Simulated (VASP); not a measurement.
# BaAu2 (P6/mmm) in VASP: a series of runs

Runs on BaAu2. Level: PBEsol. Tasks: single point, relaxation of volume and atoms at fixed shape.

All numbers are computed with VASP 6.6.1; they aren't measurements. Logs are shortened: lines on timing, memory, paths and dates and some standing lists are left out, and cuts for length are marked.

## (1) The cell of the first run

Symmetry: P6/mmm, No. 191, hexagonal system. The conventional cell has a = 4.784 Å, b = 4.784 Å, c = 4.102 Å, α = 90.00°, β = 90.00°, γ = 120.00°. Ba (site symmetry 6/mmm) has 12 Au at 3.44 Å and 2 Ba at 4.10 Å within 4.5 Å. Within 3.6 Å of Au (site symmetry -6m2) lie 3 Au at 2.76 Å and 6 Ba at 3.44 Å.

## (2) Single point, PBEsol

Contents of INCAR:

```
ALGO = Normal
EDIFF = 1E-6
ENCUT = 520
GGA = PS
ISIF = 2
ISMEAR = -1
LASPH = T
LCHARG = T
LELF = T
LREAL = F
LVHAR = T
LWAVE = F
NBANDS = 23
NELM = 60
PREC = Accurate
SIGMA = 0.1
```

Contents of KPOINTS:

```
k-points
0
Gamma
  6 6 6
```

Contents of POSCAR:

```
BaAu2
1.0
    4.7844397201      0.0000000000      0.0000000000
   -2.3922198601      4.1434463405      0.0000000000
    0.0000000000      0.0000000000      4.1022268584
Ba Au
1 2
Direct
    0.0000000000      0.0000000000      0.0000000000
    0.3333333333      0.6666666667      0.5000000000
    0.6666666667      0.3333333333      0.5000000000
```

Potentials or basis: VASP PAW PBE potentials, release 64 (Ba_sv, Au).

Run with:

```
$ cat potpaw_PBE.64/Ba_sv/POTCAR potpaw_PBE.64/Au/POTCAR > POTCAR
$ mpirun -np 1 vasp_std > vasp.out
```

OUTCAR:

```text
EDIFF = 1E-6
   ENCUT = 520
   GGA = PS
   ISIF = 2
   ISMEAR = -1
   LASPH = T
   LREAL = F
   NELM = 60
   PREC = Accurate

 ion  position               nearest neighbor table
   1  0.000  0.000  0.000-   2 3.44   3 3.44   2 3.44   3 3.44   3 3.44   3 3.44   2 3.44   2 3.44
                             3 3.44   3 3.44   2 3.44   2 3.44
   2  0.333  0.667  0.500-   3 2.76   3 2.76   3 2.76   1 3.44   1 3.44   1 3.44   1 3.44   1 3.44
                             1 3.44
   3  0.667  0.333  0.500-   2 2.76   2 2.76   2 2.76   1 3.44   1 3.44   1 3.44   1 3.44   1 3.44
                             1 3.44

  LATTYP: Found a hexagonal cell.
 ALAT       =     4.7844397201
 C/A-ratio  =     0.8574100832

  Lattice vectors:

 A1 = (   4.7844397201,   0.0000000000,   0.0000000000)
 A2 = (  -2.3922198601,   4.1434463405,   0.0000000000)
 A3 = (   0.0000000000,   0.0000000000,   4.1022268584)

Analysis of symmetry for initial positions (statically):
=====================================================================
 Subroutine PRICEL returns:
 Original cell was already a primitive cell.

 Routine SETGRP: Setting up the symmetry group for a
 hexagonal supercell.

 Subroutine GETGRP returns: Found 24 space group operations
 (whereof 24 operations were pure point group operations)
 out of a pool of 24 trial point group operations.

The static configuration has the point symmetry D_6h.

Analysis of symmetry for dynamics (positions and initial velocities):
=====================================================================
 Subroutine PRICEL returns:
 Original cell was already a primitive cell.

 Routine SETGRP: Setting up the symmetry group for a
 hexagonal supercell.

 Subroutine GETGRP returns: Found 24 space group operations
 (whereof 24 operations were pure point group operations)
 out of a pool of 24 trial point group operations.

The dynamic configuration has the point symmetry D_6h.

 Subroutine INISYM returns: Found 24 space group operations
 (whereof 24 operations are pure point group operations),
 and found     1 'primitive' translations

----------------------------------------------------------------------------------------

                                     Primitive cell

  volume of cell :      81.3228

  direct lattice vectors                    reciprocal lattice vectors
     4.784439720  0.000000000  0.000000000     0.209010889  0.120672493  0.000000000
    -2.392219860  4.143446340  0.000000000     0.000000000  0.241344986  0.000000000
     0.000000000  0.000000000  4.102226858     0.000000000  0.000000000  0.243770039

  length of vectors
     4.784439720  4.784439720  4.102226858     0.241344986  0.241344986  0.243770039

  position of ions in fractional coordinates (direct lattice)
     0.000000000  0.000000000  0.000000000
     0.333333333  0.666666667  0.500000000
     0.666666667  0.333333333  0.500000000

  ion indices of the primitive-cell ions
   primitive index   ion index
                 1           1
                 2           2
                 3           3

----------------------------------------------------------------------------------------

 KPOINTS: k-points

Automatic generation of k-mesh.
 Grid dimensions read from file:
 generate k-points for:    6    6    6

 Generating k-lattice:

  Cartesian coordinates                     Fractional coordinates (reciprocal lattice)
     0.034835148  0.020112082  0.000000000     0.166666667  0.000000000  0.000000000
     0.000000000  0.040224164  0.000000000     0.000000000  0.166666667  0.000000000
     0.000000000  0.000000000  0.040628340     0.000000000  0.000000000  0.166666667

  Length of vectors
     0.040224164  0.040224164  0.040628340

  Shift w.r.t. Gamma in fractional coordinates (k-lattice)
     0.000000000  0.000000000  0.000000000

 Subroutine IBZKPT returns following result:
 ===========================================

 Found     28 irreducible k-points:

 Following reciprocal coordinates:
            Coordinates               Weight
  0.000000  0.000000  0.000000      1.000000
  0.166667  0.000000  0.000000      6.000000
  0.333333 -0.000000  0.000000      6.000000
  0.500000  0.000000  0.000000      3.000000
  0.166667  0.166667  0.000000      6.000000
  0.333333  0.166667  0.000000     12.000000
[... 16 lines left out ...]
  0.166667  0.000000  0.500000      6.000000
  0.333333 -0.000000  0.500000      6.000000
 [... further k-points ...]
   k-points           NKPTS =     28   k-points in BZ     NKDIM =     28   number of bands    NBANDS=     23
   number of dos      NEDOS =    301   number of ions     NIONS =      3
   total plane-waves  NPLWV =  41472
   dimension x,y,z NGX =    36 NGY =   36 NGZ =   32
   dimension x,y,z NGXF=    72 NGYF=   72 NGZF=   64
   ions per type =               1   2
   NGX,Y,Z   is equivalent  to a cutoff of  12.51, 12.51, 12.97 a.u.
   NGXF,Y,Z  is equivalent  to a cutoff of  25.02, 25.02, 25.94 a.u.
 SYSTEM =  unknown system
   PREC   = accura    normal or accurate (medium, high low for compatibility)
   ISTART =      0    job   : 0-new  1-cont  2-samecut
   ICHARG =      2    charge: 1-file 2-atom 10-const
   ISPIN  =      1    spin polarized calculation?
   LNONCOLLINEAR =      F non collinear calculations
   LSORBIT =      F    spin-orbit coupling
   LASPH  =      T    aspherical Exc in radial PAW
   ENCUT  =  520.0 eV  38.22 Ry    6.18 a.u.   8.90  8.90  7.63*2*pi/ulx,y,z
   NELM   =     60;   NELMIN=  2; NELMDL= -5     # of ELM steps
   EDIFF  = 0.1E-05   stopping-criterion for ELM
   LREAL  =      F    real-space projection
   EDIFFG = 0.1E-04   stopping-criterion for IOM
   NSW    =      0    number of steps for IOM
   IBRION =     -1    ionic relax: 0-MD 1-quasi-New 2-CG
   NFREE  =      0    steps in history (QN), initial steepest desc. (CG)
   ISIF   =      2    stress and relaxation
   ISYM   =      2    0-nonsym 1-usesym 2-fastsym
   POTIM  = 0.5000    time-step for ionic-motion
   TEBEG  =    0.0;   TEEND  =   0.0 temperature during run
   PSTRESS=    0.0 pullay stress
   NELECT =      32.0000    total number of electrons
   NUPDOWN=      -1.0000    fix difference up-down
   EMIN   =  10.00;   EMAX   =-10.00  energy-range for DOS
   EFERMI =   0.00;   METHOD = LEGACY
   ISMEAR =    -1;   SIGMA  =   0.10  broadening in eV -4-tet -1-fermi 0-gaus
   EFERMI_NEDOS =   21; number of points for ismear=-14 and -15
   IALGO  =     38    algorithm
   IMIX   =      4    mixing-type and parameters
     AMIX     =   0.40;   BMIX     =  1.00
     AMIX_MAG =   1.60;   BMIX_MAG =  1.00
  volume/ion in A,a.u.               =      27.11       182.93
  Fermi-wavevector in a.u.,A,eV,Ry     =   1.199648  2.267007 19.580912  1.439156
  Thomas-Fermi vector in A             =   2.335505
   LORBIT       =      0    0 simple, 1 ext, 2 COOP (PROOUT), +10 PAW based schemes
   GGA     = PS    functional components
   LHFCALC =     F    Hartree Fock is set to
   AEXX    =    0.0000 exact exchange contribution
   IVDW    =     0    specifies the selected vdW correction
   LEPSILON=     F    determine dielectric tensor
   LRPA    =     F    only Hartree local field effects (RPA)
 non-spin polarized calculation
  energy-cutoff  :      520.00
  volume of cell :       81.32
 maximum number of plane-waves:      2217
 NGX is ok and might be reduce to    36
   NGX = 17   NGY = 17   NGZ = 15

 number of electron      32.0000001 magnetization

 Free energy of the ion-electron system (eV)
  ---------------------------------------------------
  ext. energy  EPLUGINS =         0.00000000
  ---------------------------------------------------
  free energy    TOTEN  =       -11.97405864 eV

  energy without entropy =      -11.94272672  energy(sigma->0) =      -11.95839268

 E-fermi :   5.1368     XC(G=0): -10.3610

 val. band max:        5.1132701284   @ k =   0.3333  -0.0000   0.5000
 cond. band min:       5.2389140380   @ k =   0.1667   0.0000   0.0000
 fundamental gap:      0.1256439096
 Fermi energy:         5.1368239304

 k-point     1 :       0.0000    0.0000    0.0000
  band No.  band energies     occupation
      1     -22.7242      2.00000
      2      -7.9294      2.00000
      3      -7.9294      2.00000
      4      -7.7538      2.00000
      5      -1.8597      2.00000
      6       0.0817      2.00000
[... 15 lines left out ...]
     22      10.1733      0.00000
     23      13.0950      0.00000

 k-point     2 :       0.1667    0.0000    0.0000
  band No.  band energies     occupation
      1     -22.7202      2.00000
      2      -8.0171      2.00000
      3      -7.9395      2.00000
      4      -7.7547      2.00000
      5      -1.4986      2.00000
      6       0.1547      2.00000
[... 15 lines left out ...]
     22      11.1588      0.00000
     23      11.6421      0.00000

 k-point     3 :       0.3333   -0.0000    0.0000
  band No.  band energies     occupation
      1     -22.7122      2.00000
      2      -8.1755      2.00000
      3      -7.9597      2.00000
      4      -7.7569      2.00000
      5      -0.7113      2.00000
      6      -0.2756      2.00000
[... 15 lines left out ...]
     22      10.3089      0.00000
     23      11.5864      0.00000

 k-point     4 :       0.5000    0.0000    0.0000
  band No.  band energies     occupation
      1     -22.7082      2.00000
      2      -8.2477      2.00000
      3      -7.9697      2.00000
      4      -7.7581      2.00000
      5      -0.5764      2.00000
      6      -0.1477      2.00000
[... 15 lines left out ...]
     22      10.3551      0.00000
     23      12.3815      0.00000

 k-point     5 :       0.1667    0.1667    0.0000
  band No.  band energies     occupation
      1     -22.7142      2.00000
      2      -8.1213      2.00000
      3      -7.9718      2.00000
      4      -7.7563      2.00000
      5      -0.9212      2.00000
      6      -0.1750      2.00000
[... 434 lines left out ...]
 k-point    22 :       0.0000    0.0000    0.5000
  band No.  band energies     occupation
      1     -22.6772      2.00000
      2      -8.5007      2.00000
      3      -7.8508      2.00000
      4      -7.8508      2.00000
      5      -0.7093      2.00000
      6       0.1639      2.00000
[... 15 lines left out ...]
     22       9.4900      0.00000
     23       9.7016      0.00000

 k-point    23 :       0.1667    0.0000    0.5000
  band No.  band energies     occupation
      1     -22.6744      2.00000
      2      -8.4644      2.00000
      3      -7.9072      2.00000
      4      -7.8709      2.00000
      5      -0.8715      2.00000
      6       0.2081      2.00000
[... 15 lines left out ...]
     22      11.0837      0.00000
     23      11.7296      0.00000

 k-point    24 :       0.3333   -0.0000    0.5000
  band No.  band energies     occupation
      1     -22.6690      2.00000
      2      -8.3943      2.00000
      3      -8.0158      2.00000
      4      -7.9104      2.00000
      5      -0.8944      2.00000
      6      -0.0290      2.00000
[... 15 lines left out ...]
     22      11.4961      0.00000
     23      12.9378      0.00000

 [... further k-points ...]
[... 5 lines left out ...]
  --------------------------------------------------------------------------------------
  -------------------------------------------------------------------------------------
  Total        0.0702006      0.0702006      0.5727546     -0.0000000      0.0000000      0.0000000
  in kB        1.3830530      1.3830530     11.2840943     -0.0000000      0.0000000      0.0000000
  external PRESSURE =       4.6834001 kB  Pullay stress =       0.0000000 kB

 VOLUME and BASIS-vectors are now :
 -----------------------------------------------------------------------------
  energy-cutoff  :      520.00
  volume of cell :       81.32
      direct lattice vectors                 reciprocal lattice vectors
     4.784439720  0.000000000  0.000000000     0.209010889  0.120672493  0.000000000
    -2.392219860  4.143446340  0.000000000     0.000000000  0.241344986  0.000000000
     0.000000000  0.000000000  4.102226858     0.000000000  0.000000000  0.243770039

 POSITION                                       TOTAL-FORCE (eV/Angst)
 -----------------------------------------------------------------------------------
      0.00000      0.00000      0.00000         0.000000     -0.000000     -0.000000
     -0.00000      2.76230      2.05111        -0.000000     -0.000000      0.000000
      2.39222      1.38115      2.05111         0.000000      0.000000     -0.000000
 -----------------------------------------------------------------------------------
    total drift:                                0.000000     -0.000000     -0.000000

  FREE ENERGIE OF THE ION-ELECTRON SYSTEM (eV)
  ---------------------------------------------------
  free  energy   TOTEN  =       -11.9740586413 eV

  energy  without entropy=      -11.9427267247  energy(sigma->0) =      -11.95839268
```

Wall time 17 s (1 thread of Intel Xeon Platinum 8559C (Emerald Rapids), shared host); peak memory 0.22 GiB.

What came out:

- Free energy: -11.9741 eV
- Pressure: 0.5 GPa
- Band gap on the k mesh: zero (band 16 reaches 6.52 eV, above the bottom of band 17 at 4.05 eV)

Stress tensor (GPa, compression positive):
```
0.14 0.00 0.00
0.00 0.14 0.00
0.00 0.00 1.13
```

Levels at points of the mesh, in eV from the Fermi level:
```
           k point  band 14  band 15  band 16  band 17  band 18  band 19
(0.00, 0.00, 0.00)    -3.47    -3.47     0.96     0.96     1.74     3.11
(0.50, 0.00, 0.00)    -3.15    -2.97    -1.88     1.85     1.90     2.57
(0.00, 0.00, 0.50)    -3.28    -3.14    -1.88     3.49     3.49     3.89
(0.50, 0.00, 0.50)    -2.90    -2.19    -1.50    -0.03     0.35     1.48
```

Caveat: the PAW data sets were made with another functional, which shifts forces and pressure a little; spin-orbit coupling is left out, which moves the levels of the heavy elements.

(Continued in part 2 of 2.)
